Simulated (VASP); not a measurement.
# CaPd (Pm-3m) in VASP: notebook

The runs below take CaPd through single point, relaxation of cell and atoms, with r2SCAN.

All numbers are computed with VASP 6.6.1; they aren't measurements. Logs are shortened: lines on timing, memory, paths and dates and some standing lists are left out, and cuts for length are marked.

## 1. The cell of the first run

The structure is cubic, space group Pm-3m (No. 221). Conventional cell: a = 3.504 Å, b = 3.504 Å, c = 3.504 Å, α = 90.00°, β = 90.00°, γ = 90.00°. Within 4.0 Å of Ca (site symmetry m-3m) lie 8 Pd at 3.03 Å and 6 Ca at 3.50 Å. Pd (site symmetry m-3m) has 8 Ca at 3.03 Å and 6 Pd at 3.50 Å within 4.0 Å.

## 2. Single point, r2SCAN

Input file POSCAR:

```
CaPd
1.0
    3.5035771538      0.0000000000      0.0000000000
    0.0000000000      3.5035771538      0.0000000000
    0.0000000000      0.0000000000      3.5035771538
Ca Pd
1 1
Direct
    0.0000000000      0.0000000000      0.0000000000
    0.5000000000      0.5000000000      0.5000000000
```

Input file INCAR.step1:

```
PREC = Accurate
ENCUT = 520
ISMEAR = -1
SIGMA = 0.05
LREAL = False
LASPH = True
NELM = 100
NBANDS = 17
GGA = PE
ALGO = Normal
EDIFF = 1E-4
LWAVE = True
LCHARG = False
```

Input file INCAR.step2:

```
PREC = Accurate
ENCUT = 520
EDIFF = 1E-6
ISMEAR = -1
SIGMA = 0.05
LREAL = False
LASPH = True
NELM = 100
ALGO = Normal
ISIF = 2
LWAVE = False
LCHARG = False
METAGGA = R2SCAN
LMIXTAU = True
NBANDS = 17
ISTART = 1
```

Input file KPOINTS:

```
regular mesh
0
Gamma
  12 12 12
```

Potentials or basis: VASP PAW PBE potentials, release 64 (Ca_sv, Pd).

Launch:

```bash
> cat potpaw_PBE.64/Ca_sv/POTCAR potpaw_PBE.64/Pd/POTCAR > POTCAR
> cp INCAR.step1 INCAR
> mpirun -np 1 vasp_std > vasp.out
> cp INCAR.step2 INCAR
> mpirun -np 1 vasp_std > vasp.out
```

OUTCAR:

```text
PREC = Accurate
   ENCUT = 520
   EDIFF = 1E-6
   ISMEAR = -1
   LREAL = False
   LASPH = True
   NELM = 100
   ISIF = 2
   METAGGA = R2SCAN
   ISTART = 1

 ion  position               nearest neighbor table
   1  0.000  0.000  0.000-   2 3.03   2 3.03   2 3.03   2 3.03   2 3.03   2 3.03   2 3.03   2 3.03

   2  0.500  0.500  0.500-   1 3.03   1 3.03   1 3.03   1 3.03   1 3.03   1 3.03   1 3.03   1 3.03

  LATTYP: Found a simple cubic cell.
 ALAT       =     3.5035771538

  Lattice vectors:

 A1 = (   3.5035771538,   0.0000000000,   0.0000000000)
 A2 = (   0.0000000000,   3.5035771538,   0.0000000000)
 A3 = (   0.0000000000,   0.0000000000,   3.5035771538)

Analysis of symmetry for initial positions (statically):
=====================================================================
 Subroutine PRICEL returns:
 Original cell was already a primitive cell.

 Routine SETGRP: Setting up the symmetry group for a
 simple cubic supercell.

 Subroutine GETGRP returns: Found 48 space group operations
 (whereof 48 operations were pure point group operations)
 out of a pool of 48 trial point group operations.

The static configuration has the point symmetry O_h .

Analysis of symmetry for dynamics (positions and initial velocities):
=====================================================================
 Subroutine PRICEL returns:
 Original cell was already a primitive cell.

 Routine SETGRP: Setting up the symmetry group for a
 simple cubic supercell.

 Subroutine GETGRP returns: Found 48 space group operations
 (whereof 48 operations were pure point group operations)
 out of a pool of 48 trial point group operations.

The dynamic configuration has the point symmetry O_h .

 Subroutine INISYM returns: Found 48 space group operations
 (whereof 48 operations are pure point group operations),
 and found     1 'primitive' translations

----------------------------------------------------------------------------------------

                                     Primitive cell

  volume of cell :      43.0066

  direct lattice vectors                    reciprocal lattice vectors
     3.503577154  0.000000000  0.000000000     0.285422571  0.000000000  0.000000000
     0.000000000  3.503577154  0.000000000     0.000000000  0.285422571  0.000000000
     0.000000000  0.000000000  3.503577154     0.000000000  0.000000000  0.285422571

  length of vectors
     3.503577154  3.503577154  3.503577154     0.285422571  0.285422571  0.285422571

  position of ions in fractional coordinates (direct lattice)
     0.000000000  0.000000000  0.000000000
     0.500000000  0.500000000  0.500000000

  ion indices of the primitive-cell ions
   primitive index   ion index
                 1           1
                 2           2

----------------------------------------------------------------------------------------

 KPOINTS: regular mesh

Automatic generation of k-mesh.
 Grid dimensions read from file:
 generate k-points for:   12   12   12

 Generating k-lattice:

  Cartesian coordinates                     Fractional coordinates (reciprocal lattice)
     0.023785214  0.000000000  0.000000000     0.083333333  0.000000000  0.000000000
     0.000000000  0.023785214  0.000000000     0.000000000  0.083333333  0.000000000
     0.000000000  0.000000000  0.023785214     0.000000000  0.000000000  0.083333333

  Length of vectors
     0.023785214  0.023785214  0.023785214

  Shift w.r.t. Gamma in fractional coordinates (k-lattice)
     0.000000000  0.000000000  0.000000000

 Subroutine IBZKPT returns following result:
 ===========================================

 Found     84 irreducible k-points:

 Following reciprocal coordinates:
            Coordinates               Weight
  0.000000  0.000000  0.000000      1.000000
  0.083333  0.000000  0.000000      6.000000
  0.166667  0.000000  0.000000      6.000000
  0.250000  0.000000  0.000000      6.000000
  0.333333  0.000000  0.000000      6.000000
  0.416667  0.000000  0.000000      6.000000
[... 16 lines left out ...]
  0.333333  0.333333  0.000000     12.000000
  0.416667  0.333333  0.000000     24.000000
 [... further k-points ...]
   k-points           NKPTS =     84   k-points in BZ     NKDIM =     84   number of bands    NBANDS=     17
   number of dos      NEDOS =    301   number of ions     NIONS =      2
   total plane-waves  NPLWV =  21952
   dimension x,y,z NGX =    28 NGY =   28 NGZ =   28
   dimension x,y,z NGXF=    56 NGYF=   56 NGZF=   56
   ions per type =               1   1
   NGX,Y,Z   is equivalent  to a cutoff of  13.29, 13.29, 13.29 a.u.
   NGXF,Y,Z  is equivalent  to a cutoff of  26.57, 26.57, 26.57 a.u.
 SYSTEM =  unknown system
   PREC   = accura    normal or accurate (medium, high low for compatibility)
   ISTART =      1    job   : 0-new  1-cont  2-samecut
   ICHARG =      0    charge: 1-file 2-atom 10-const
   ISPIN  =      1    spin polarized calculation?
   LNONCOLLINEAR =      F non collinear calculations
   LSORBIT =      F    spin-orbit coupling
   LASPH  =      T    aspherical Exc in radial PAW
   ENCUT  =  520.0 eV  38.22 Ry    6.18 a.u.   6.51  6.51  6.51*2*pi/ulx,y,z
   NELM   =    100;   NELMIN=  2; NELMDL=  0     # of ELM steps
   EDIFF  = 0.1E-05   stopping-criterion for ELM
   LREAL  =      F    real-space projection
   EDIFFG = 0.1E-04   stopping-criterion for IOM
   NSW    =      0    number of steps for IOM
   IBRION =     -1    ionic relax: 0-MD 1-quasi-New 2-CG
   NFREE  =      0    steps in history (QN), initial steepest desc. (CG)
   ISIF   =      2    stress and relaxation
   ISYM   =      2    0-nonsym 1-usesym 2-fastsym
   POTIM  = 0.5000    time-step for ionic-motion
   TEBEG  =    0.0;   TEEND  =   0.0 temperature during run
   PSTRESS=    0.0 pullay stress
   NELECT =      20.0000    total number of electrons
   NUPDOWN=      -1.0000    fix difference up-down
   EMIN   =  10.00;   EMAX   =-10.00  energy-range for DOS
   EFERMI =   0.00;   METHOD = LEGACY
   ISMEAR =    -1;   SIGMA  =   0.05  broadening in eV -4-tet -1-fermi 0-gaus
   EFERMI_NEDOS =   21; number of points for ismear=-14 and -15
   IALGO  =     38    algorithm
   IMIX   =      4    mixing-type and parameters
     AMIX     =   0.40;   BMIX     =  1.00
     AMIX_MAG =   1.60;   BMIX_MAG =  1.00
  volume/ion in A,a.u.               =      21.50       145.11
  Fermi-wavevector in a.u.,A,eV,Ry     =   1.268352  2.396838 21.887922  1.608717
  Thomas-Fermi vector in A             =   2.401451
   LORBIT       =      0    0 simple, 1 ext, 2 COOP (PROOUT), +10 PAW based schemes
   METAGGA = R2SCAN    functional components
   LHFCALC =     F    Hartree Fock is set to
   AEXX    =    0.0000 exact exchange contribution
   IVDW    =     0    specifies the selected vdW correction
   LEPSILON=     F    determine dielectric tensor
   LRPA    =     F    only Hartree local field effects (RPA)
 non-spin polarized calculation
  energy-cutoff  :      520.00
  volume of cell :       43.01
 maximum number of plane-waves:      1189
 NGX is ok and might be reduce to    28
   NGX = 13   NGY = 13   NGZ = 13

 number of electron      19.9999996 magnetization

 Free energy of the ion-electron system (eV)
  ---------------------------------------------------
  ext. energy  EPLUGINS =         0.00000000
  ---------------------------------------------------
  free energy    TOTEN  =       -31.30312365 eV

  energy without entropy =      -31.29699371  energy(sigma->0) =      -31.30005868

 E-fermi :   5.4321     XC(G=0): -11.1662

 val. band max:        5.4305159238   @ k =   0.5000   0.4167   0.0000
 cond. band min:       5.4689493788   @ k =   0.5000   0.4167   0.3333
 fundamental gap:      0.0384334549
 Fermi energy:         5.4321222285

 k-point     1 :       0.0000    0.0000    0.0000
  band No.  band energies     occupation
      1     -36.8862      2.00000
      2     -16.9479      2.00000
      3     -16.9479      2.00000
      4     -16.9479      2.00000
      5       0.0292      2.00000
      6       1.9150      2.00000
[... 9 lines left out ...]
     16      13.3176      0.00000
     17      13.3176      0.00000

 k-point     2 :       0.0833    0.0000    0.0000
  band No.  band energies     occupation
      1     -36.8848      2.00000
      2     -16.9654      2.00000
      3     -16.9468      2.00000
      4     -16.9468      2.00000
      5       0.1398      2.00000
      6       1.9411      2.00000
[... 9 lines left out ...]
     16      12.9485      0.00000
     17      13.7980      0.00000

 k-point     3 :       0.1667    0.0000    0.0000
  band No.  band energies     occupation
      1     -36.8809      2.00000
      2     -17.0127      2.00000
      3     -16.9437      2.00000
      4     -16.9437      2.00000
      5       0.4603      2.00000
      6       2.0143      2.00000
[... 9 lines left out ...]
     16      12.2534      0.00000
     17      14.7737      0.00000

 k-point     4 :       0.2500    0.0000    0.0000
  band No.  band energies     occupation
      1     -36.8757      2.00000
      2     -17.0766      2.00000
      3     -16.9394      2.00000
      4     -16.9394      2.00000
      5       0.9479      2.00000
      6       2.1188      2.00000
[... 9 lines left out ...]
     16      11.8640      0.00000
     17      15.9355      0.00000

 k-point     5 :       0.3333    0.0000    0.0000
  band No.  band energies     occupation
      1     -36.8704      2.00000
      2     -17.1398      2.00000
      3     -16.9351      2.00000
      4     -16.9351      2.00000
      5       1.4918      2.00000
      6       2.2294      2.00000
[... 9 lines left out ...]
     16      11.9328      0.00000
     17      17.2083      0.00000

 k-point     6 :       0.4167    0.0000    0.0000
  band No.  band energies     occupation
      1     -36.8665      2.00000
      2     -17.1854      2.00000
      3     -16.9320      2.00000
      4     -16.9320      2.00000
      5       1.8851      2.00000
      6       2.3148      2.00000
[... 9 lines left out ...]
     16      12.1852      0.00000
     17      18.5468      0.00000

 k-point     7 :       0.5000    0.0000    0.0000
  band No.  band energies     occupation
      1     -36.8651      2.00000
      2     -17.2020      2.00000
      3     -16.9309      2.00000
      4     -16.9309      2.00000
      5       2.0130      2.00000
      6       2.3470      2.00000
[... 9 lines left out ...]
     16      12.3150      0.00000
     17      18.5947      0.00000

 k-point     8 :       0.0833    0.0833    0.0000
  band No.  band energies     occupation
      1     -36.8834      2.00000
      2     -16.9661      2.00000
      3     -16.9621      2.00000
      4     -16.9456      2.00000
      5       0.2484      2.00000
      6       1.9792      2.00000
[... 9 lines left out ...]
     16      13.1885      0.00000
     17      13.6184      0.00000
[... 203 lines left out ...]
      1     -36.8658      2.00000
      2     -17.0681      2.00000
      3     -17.0525      2.00000
      4     -16.9286      2.00000
      5       1.5850      2.00000
      6       2.3322      2.00000
[... 9 lines left out ...]
     16      12.4547      0.00000
     17      14.2785      0.00000

 k-point    20 :       0.3333    0.2500    0.0000
  band No.  band energies     occupation
      1     -36.8608      2.00000
      2     -17.1203      2.00000
      3     -17.0515      2.00000
      4     -16.9232      2.00000
      5       1.8397      2.00000
      6       2.3583      2.00000
[... 9 lines left out ...]
     16      12.2613      0.00000
     17      14.6552      0.00000

 k-point    21 :       0.4167    0.2500    0.0000
  band No.  band energies     occupation
      1     -36.8572      2.00000
      2     -17.1628      2.00000
      3     -17.0460      2.00000
      4     -16.9193      2.00000
      5       1.9947      2.00000
      6       2.3301      2.00000
[... 9 lines left out ...]
     16      12.2190      0.00000
     17      15.2447      0.00000

 k-point    22 :       0.5000    0.2500    0.0000
  band No.  band energies     occupation
      1     -36.8558      2.00000
      2     -17.1784      2.00000
      3     -17.0439      2.00000
      4     -16.9178      2.00000
      5       2.0521      2.00000
      6       2.3049      2.00000
[... 9 lines left out ...]
     16      12.2416      0.00000
     17      15.7058      0.00000

 k-point    23 :       0.3333    0.3333    0.0000
  band No.  band energies     occupation
      1     -36.8560      2.00000
      2     -17.1154      2.00000
      3     -17.1038      2.00000
      4     -16.9173      2.00000
      5       1.9127      2.00000
      6       2.2533      2.00000
[... 9 lines left out ...]
     16      12.1890      0.00000
     17      14.5262      0.00000

 k-point    24 :       0.4167    0.3333    0.0000
  band No.  band energies     occupation
      1     -36.8524      2.00000
      2     -17.1515      2.00000
      3     -17.1020      2.00000
      4     -16.9129      2.00000
      5       1.9612      2.00000
      6       2.1479      2.00000
[... 9 lines left out ...]
     16      12.1477      0.00000
     17      14.7826      0.00000

 [... further k-points ...]

------------------------ aborting loop because EDIFF is reached ----------------------------------------

  FORCE on cell =-STRESS in cart. coord.  units (eV):
  Direction    XX          YY          ZZ          XY          YZ          ZX
  --------------------------------------------------------------------------------------
  -------------------------------------------------------------------------------------
  Total        0.0965071      0.0965071      0.0965071     -0.0000000     -0.0000000     -0.0000000
  in kB        3.5952963      3.5952963      3.5952963     -0.0000000     -0.0000000     -0.0000000
  external PRESSURE =       3.5952963 kB  Pullay stress =       0.0000000 kB

 VOLUME and BASIS-vectors are now :
 -----------------------------------------------------------------------------
  energy-cutoff  :      520.00
  volume of cell :       43.01
      direct lattice vectors                 reciprocal lattice vectors
     3.503577154  0.000000000  0.000000000     0.285422571  0.000000000  0.000000000
     0.000000000  3.503577154  0.000000000     0.000000000  0.285422571  0.000000000
     0.000000000  0.000000000  3.503577154     0.000000000  0.000000000  0.285422571

 POSITION                                       TOTAL-FORCE (eV/Angst)
 -----------------------------------------------------------------------------------
      0.00000      0.00000      0.00000         0.000000      0.000000      0.000000
      1.75179      1.75179      1.75179         0.000000      0.000000      0.000000
 -----------------------------------------------------------------------------------
    total drift:                                0.000000      0.000000      0.000000

  FREE ENERGIE OF THE ION-ELECTRON SYSTEM (eV)
  ---------------------------------------------------
  free  energy   TOTEN  =       -31.3031236549 eV

  energy  without entropy=      -31.2969937107  energy(sigma->0) =      -31.30005868
```

Run time: 6.6 min. Hardware: 1 thread of Oxide Virtual Turin-like, shared host; peak memory 0.18 GiB.

Results:

```yaml
Free_energy: -31.3031 eV
Pressure: 0.4 GPa
Band_gap_on_the_k_mesh: zero (band 10 reaches 5.93 eV, above the bottom of band 11 at 5.03 eV)
```

Caveat: the PAW data sets were made with another functional, which shifts forces and pressure a little.

## 3. Relaxation of cell and atoms, r2SCAN

Input file POSCAR:

```
CaPd
1.0
    3.5056854800      0.0000000000      0.0000000000
    0.0000000000      3.5056854800      0.0000000000
    0.0000000000      0.0000000000      3.5056854800
Ca Pd
1 1
Direct
    0.0000000000      0.0000000000      0.0000000000
    0.5000000000      0.5000000000      0.5000000000
```

Input file INCAR.step1:

```
ALGO = Normal
EDIFF = 1E-4
ENCUT = 600
GGA = PE
ISMEAR = -1
LASPH = True
LCHARG = False
LREAL = False
LWAVE = True
NELM = 100
PREC = Accurate
SIGMA = 0.05
```

Input file INCAR.step2:

```
ALGO = Normal
EDIFF = 1E-6
EDIFFG = -0.005
ENCUT = 600
IBRION = 2
ISIF = 3
ISMEAR = -1
ISTART = 1
LASPH = True
LCHARG = False
LMIXTAU = True
LREAL = False
LWAVE = False
METAGGA = R2SCAN
NELM = 100
NSW = 70
PREC = Accurate
SIGMA = 0.05
```

Input file KPOINTS:

```
k-points
0
Gamma
  12 12 12
```

Potentials or basis: VASP PAW PBE potentials, release 64 (Ca_sv, Pd).

Launch:

```bash
> cat potpaw_PBE.64/Ca_sv/POTCAR potpaw_PBE.64/Pd/POTCAR > POTCAR
> cp INCAR.step1 INCAR
> mpirun -np 1 vasp_std > vasp.out
> cp INCAR.step2 INCAR
> mpirun -np 1 vasp_std > vasp.out
```

Run time: 12 min. Hardware: 1 thread of Oxide Virtual Turin-like, shared host; peak memory 0.18 GiB.

Results (log left out):

* Free energy: -31.3043 eV
* Relaxed volume: 21.63 Å³/atom
* Relaxed cell: a = 3.510 Å, b = 3.510 Å, c = 3.510 Å, α = 90.00°, β = 90.00°, γ = 90.00°
* Space group after relaxing (to 0.05 Å): Pm-3m (No. 221)
* Energy gained by relaxing: 0.1 meV/atom
* Ionic steps: 3
* Pressure after relaxing: 0.0 GPa
* Band gap on the k mesh: zero (band 10 reaches 5.89 eV, above the bottom of band 11 at 4.98 eV)

Step by step:
| step | energy change (eV) | largest force (eV/Å) | pressure (GPa) | volume (Å³) |
| --- | --- | --- | --- | --- |
| 1 | 0.0000 | 0.0000 | 0.26 | 43.08 |
| 2 | -0.0001 | 0.0000 | -0.06 | 43.30 |
| 3 | -0.0001 | 0.0000 | 0.00 | 43.26 |

Final structure:
```
CELL_PARAMETERS angstrom
3.51036 0.00000 0.00000
0.00000 3.51036 0.00000
0.00000 0.00000 3.51036
ATOMIC_POSITIONS crystal
Ca 0.00000 0.00000 0.00000
Pd 0.50000 0.50000 0.50000
```

Levels at points of the mesh, in eV from the Fermi level:
```csv
k point,band 6,band 7,band 8,band 9,band 10,band 11,band 12,band 13,band 14
"(0.00, 0.00, 0.00)",-3.49,-3.49,-2.11,-2.11,-2.11,3.31,3.31,6.10,6.10
"(0.50, 0.00, 0.00)",-3.06,-2.37,-2.37,-1.97,-1.53,-0.37,2.58,3.77,3.77
"(0.50, 0.50, 0.00)",-3.48,-2.64,-2.64,-1.48,0.26,1.51,1.51,3.69,5.56
"(0.50, 0.50, 0.50)",-2.94,-2.94,-1.45,-1.45,0.51,0.51,0.51,4.82,6.73
```

Caveat: the PAW data sets were made with another functional, which shifts forces and pressure a little.
